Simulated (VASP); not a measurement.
# Ta11Si24 (a cell with a defect) in VASP: notebook, part 2 of 2

VASP 6.6.1. Earlier steps stand in the parts before.

## 3. Single point, LDA

INCAR reads:

```
PREC = Accurate
ENCUT = 520
EDIFF = 1E-6
ISMEAR = 0
SIGMA = 0.02
LREAL = Auto
LASPH = T
NELM = 100
ALGO = Normal
ISIF = 2
LWAVE = F
LCHARG = F
GGA = CA
NELECT = 218.0
NBANDS = 132
```

KPOINTS reads:

```
regular mesh
0
Gamma
  2 2 1
```

POSCAR reads:

```
Ta11Si24
1.0
   -2.3900000000      4.1396010000      6.5640000000
    4.7800000000      0.0000000000      6.5640000000
    4.7800000000      8.2792030000      0.0000000000
Ta Si
11 24
Direct
   -0.0037508515      0.5043744042     -0.0046575705
    0.4200204063      0.4118846820      0.0410110860
   -0.0005319769      0.4992508983      0.4951958748
    0.4198491806      0.4112580711      0.5398763519
    0.3313711753      0.8328672464      0.5840049521
    0.4539016593     -0.0158026343      0.2093953050
    0.9139173919      0.9129103047      0.2942776800
    0.8277190444      0.3381375979      0.3383449368
    0.5021389052      0.0029131972      0.7448983056
    0.9242993173      0.9141887997      0.7914112774
    0.8366668755      0.3310654523      0.8342422532
    0.3221592801      0.1862893792      0.9709944450
    0.0960245748      0.7508997092      0.0472906117
    0.1365328015      0.0071398067      0.3609366359
    0.1682369877      0.3292183749      0.2472930060
    0.7460947869      0.0747850120      0.0502383229
    0.0124949320      0.1606316677      0.0877266770
    0.3351278519      0.1642630682      0.4886244979
    0.0772628271      0.7488247719      0.5453055957
    0.1703625773     -0.0000517912      0.8445173895
    0.1672354470      0.3305034317      0.7445548776
    0.7592824476      0.0767137437      0.5429385679
    0.0056764950      0.1652459609      0.5888830816
    0.8260980323      0.6745669586      0.2387659488
    0.5843349366      0.2385699994      0.2865288497
    0.6641567418      0.5070365854      0.5916022457
    0.6697476569      0.8324382054      0.5039343678
    0.2542934933      0.5911018449      0.2801520147
    0.5067731697      0.6518351484      0.3405070850
    0.8280421084      0.6702075869      0.7416325050
    0.5837717050      0.2581745168      0.7879268169
    0.6632745154      0.4993170446      0.0931084976
    0.6725119299      0.8270604345     -0.0127519591
    0.2590758526      0.5773715880      0.7915437442
    0.5005115451      0.6666545122      0.8337341055
```

Potentials or basis: VASP PAW LDA potentials, release 64 (Ta_pv, Si).

Started as:

```sh
$ cat potpaw_LDA.64/Ta_pv/POTCAR potpaw_LDA.64/Si/POTCAR > POTCAR
$ mpirun -np 1 vasp_std > vasp.out
```

Wall time 16 min (1 thread of Intel Xeon 8259CL, shared host); peak memory 0.5 GiB.

The run converged. Its results:

| Quantity | Value |
| --- | --- |
| Free energy | -289.5680 eV |
| Largest force | 4.532 eV/Å |

Forces in eV/Å, atoms in the order of the input:
```
Ta  -0.084 -0.026 -0.096
Ta   0.069 -0.126  0.027
Ta   0.020 -0.131 -0.029
Ta  -0.145 -0.227 -0.041
Ta   0.049  0.013 -0.142
Ta   1.162  3.066  3.128
Ta   0.089 -0.192 -0.373
Ta  -0.032 -0.042 -0.150
Ta  -0.153 -0.336  0.017
Ta   0.035  0.031 -0.008
Ta  -0.124 -0.142 -0.158
Si  -0.373  0.783 -0.574
Si   0.062 -0.079 -0.099
Si  -0.733 -0.435  0.092
Si   0.246 -0.022  0.018
Si  -0.227 -0.185  0.067
Si  -0.102 -0.203 -0.239
Si  -0.122 -0.235 -0.105
Si  -0.044 -0.152  0.050
Si   0.058  0.099  0.065
Si   0.090  0.102 -0.011
Si  -0.048 -0.004  0.035
Si  -0.208 -0.207 -0.102
Si  -0.024 -0.078 -0.061
Si   0.106 -0.177 -0.175
Si  -0.046 -0.079 -0.101
Si  -0.028  0.023 -0.254
Si   0.040 -0.071 -0.156
Si   0.060 -0.571 -0.075
Si   0.022 -0.020  0.010
Si   0.098 -0.087 -0.208
Si  -0.259 -0.068 -0.147
Si   0.538 -0.285 -0.295
Si  -0.039  0.016  0.001
Si   0.046  0.047  0.087
```

Levels at points of the mesh, in eV from the Fermi level:
```csv
k point,band 106,band 107,band 108,band 109,band 110,band 111,band 112,band 113
"(0.00, 0.00, 0.00)",-0.88,-0.58,-0.39,0.01,0.04,0.48,0.66,0.76
"(0.50, 0.00, 0.00)",-0.79,-0.53,-0.34,-0.09,-0.01,0.10,0.48,0.58
"(0.00, 0.50, 0.00)",-0.70,-0.53,-0.25,-0.22,-0.08,0.21,0.27,0.50
"(0.50, 0.50, 0.00)",-0.39,-0.25,-0.16,0.10,0.13,0.35,0.53,0.74
```

Caveat: the k points lie up to 0.70 Å⁻¹ apart; the cell carries a net charge on a neutralising background, which shifts energy and pressure; the cell is charged against a uniform background, so pressure and absolute levels hang on convention; spin-orbit coupling is left out, which moves the levels of the heavy elements.

## 4. Single point, LDA

INCAR reads:

```
SYSTEM = Ta11Si24
  PREC = Accurate
  ENCUT = 520
  EDIFF = 1E-6
  ISMEAR = 0
  SIGMA = 0.02
  LREAL = Auto
  LASPH = .True.
  NELM = 100
  ALGO = Normal
  ISIF = 2
  LWAVE = .False.
  LCHARG = .False.
  GGA = CA
  NBANDS = 132
  NELECT = 218.0
```

KPOINTS reads:

```
Automatic mesh
0
Gamma
  2 2 1
  0 0 0
```

POSCAR reads:

```
Ta11Si24
1.0
   -2.3900000000      4.1396010000      6.5640000000
    4.7800000000      0.0000000000      6.5640000000
    4.7800000000      8.2792030000      0.0000000000
Ta Si
11 24
Direct
   -0.0044013439      0.5053722458     -0.0048430015
    0.4205647101      0.4095772765      0.0414504760
    0.0001659450      0.4978748838      0.4956712686
    0.4192268261      0.4110815224      0.5420825182
    0.3323871410      0.8328997267      0.5823938438
    0.4226320347     -0.0342542163      0.1866731625
    0.9182712523      0.9130797532      0.2935326511
    0.8281023142      0.3387281245      0.3377196853
    0.5017868993      0.0016980184      0.7484362263
    0.9238711692      0.9135398607      0.7903626695
    0.8367225227      0.3321392994      0.8350857695
    0.3170217616      0.1990084029      0.9629162854
    0.0973322881      0.7501215510      0.0467249278
    0.1299665692      0.0109662462      0.3686436074
    0.1701522155      0.3256875164      0.2458197629
    0.7437752101      0.0747494700      0.0528789301
    0.0141503812      0.1615012032      0.0886317279
    0.3354745491      0.1641945551      0.4903362342
    0.0766293115      0.7473981108      0.5465916496
    0.1692578199     -0.0012625426      0.8432094442
    0.1670899684      0.3295424204      0.7426745303
    0.7580259056      0.0762123637      0.5428217188
    0.0049641190      0.1663399639      0.5907969074
    0.8261362352      0.6741846057      0.2387433446
    0.5870803296      0.2371361543      0.2863925043
    0.6641567381      0.5072843040      0.5916465755
    0.6706994535      0.8341293094      0.5023913378
    0.2559361036      0.5908373577      0.2793204430
    0.5109614806      0.6476526267      0.3445467328
    0.8275955953      0.6692634846      0.7411748989
    0.5863019743      0.2576209385      0.7868526428
    0.6613029754      0.5022882800      0.0940060948
    0.6814622349      0.8211214032     -0.0146536749
    0.2580161571      0.5770700708      0.7911013968
    0.4994174933      0.6650870771      0.8328574436
```

Started as:

```sh
$ cat potpaw_LDA.64/Ta_pv/POTCAR potpaw_LDA.64/Si/POTCAR > POTCAR
$ mpirun -np 1 vasp_std > vasp.out
```

Wall time 15 min (1 thread of Intel Xeon 8259CL, shared host); peak memory 0.5 GiB.

Results (log left out):

```
Free energy   : -287.1532 eV
Largest force : 3.385 eV/Å
```

Forces on the atoms (eV/Å):
```
Ta  -0.097 -0.069 -0.062
Ta  -0.043 -0.019 -0.091
Ta  -0.003 -0.142 -0.054
Ta  -0.081 -0.177 -0.105
Ta   0.100  0.024 -0.100
Ta   1.083  1.981  2.522
Ta   0.099 -0.093 -0.302
Ta  -0.031  0.007 -0.036
Ta  -0.102 -0.288  0.053
Ta  -0.005  0.068 -0.008
Ta  -0.061 -0.123 -0.079
Si  -0.142  0.054 -0.339
Si   0.116 -0.035  0.032
Si  -0.354 -0.212 -0.274
Si   0.231  0.041  0.150
Si  -0.150 -0.058 -0.034
Si  -0.114 -0.035 -0.060
Si  -0.107 -0.168 -0.158
Si  -0.013 -0.067  0.003
Si   0.076  0.103  0.047
Si   0.015  0.060 -0.028
Si  -0.037 -0.003  0.034
Si  -0.107 -0.092 -0.060
Si  -0.038 -0.138 -0.090
Si  -0.004 -0.074  0.059
Si   0.004 -0.095 -0.073
Si  -0.019  0.050 -0.069
Si  -0.018 -0.079 -0.165
Si  -0.130 -0.271 -0.185
Si  -0.003 -0.023 -0.004
Si   0.025 -0.027 -0.091
Si  -0.163  0.036 -0.190
Si   0.026 -0.167 -0.221
Si   0.001  0.008 -0.063
Si   0.046  0.024  0.042
```

Levels at points of the mesh, in eV from the Fermi level:
```
           k point  band 106  band 107  band 108  band 109  band 110  band 111  band 112  band 113
(0.00, 0.00, 0.00)     -0.77     -0.53     -0.36      0.04      0.08      0.24      0.47      0.64
(0.50, 0.00, 0.00)     -0.75     -0.26     -0.22     -0.09      0.10      0.20      0.32      0.56
(0.00, 0.50, 0.00)     -0.53     -0.40     -0.25     -0.10     -0.08      0.18      0.30      0.47
(0.50, 0.50, 0.00)     -0.31     -0.21     -0.06     -0.04      0.23      0.32      0.49      0.69
```

Caveat: the k points lie up to 0.70 Å⁻¹ apart; the cell carries a net charge on a neutralising background, which shifts energy and pressure; the cell is charged against a uniform background, so pressure and absolute levels hang on convention; spin-orbit coupling is left out, which moves the levels of the heavy elements.
